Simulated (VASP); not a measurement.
VASP, PAW. Band gap of CaB$_{6}$ (cab6) (no spin-orbit coupling).

| level | band gap (eV) |
|---|---|
| LDA (own cell) | 0 (metallic) |

**Question.** Estimate the band gap from r2SCAN (own cell), PBE (own cell), PBEsol (own cell) and from experiment.

**Answer.** 
```yaml
r2SCAN (own cell): "about 0 eV (0.01 eV on the sampled k-points, too small to tell from a semimetal)"
PBE (own cell): 0 (metallic) eV
PBEsol (own cell): 0 (metallic) eV
measured: "1.00 eV (as given by Zhigang Wu et al., Physical Review B (2004), arXiv:cond-mat/0401246)"
```

Only levels that ran to the end are used. Left out are those held back, those with too coarse a band path, GW runs whose mesh misses a band edge, hybrids' fits of cells that aren't cubic and levels without matching references; a question may draw on a part of the rest.

The compound is CaB6 in the cab6 structure.
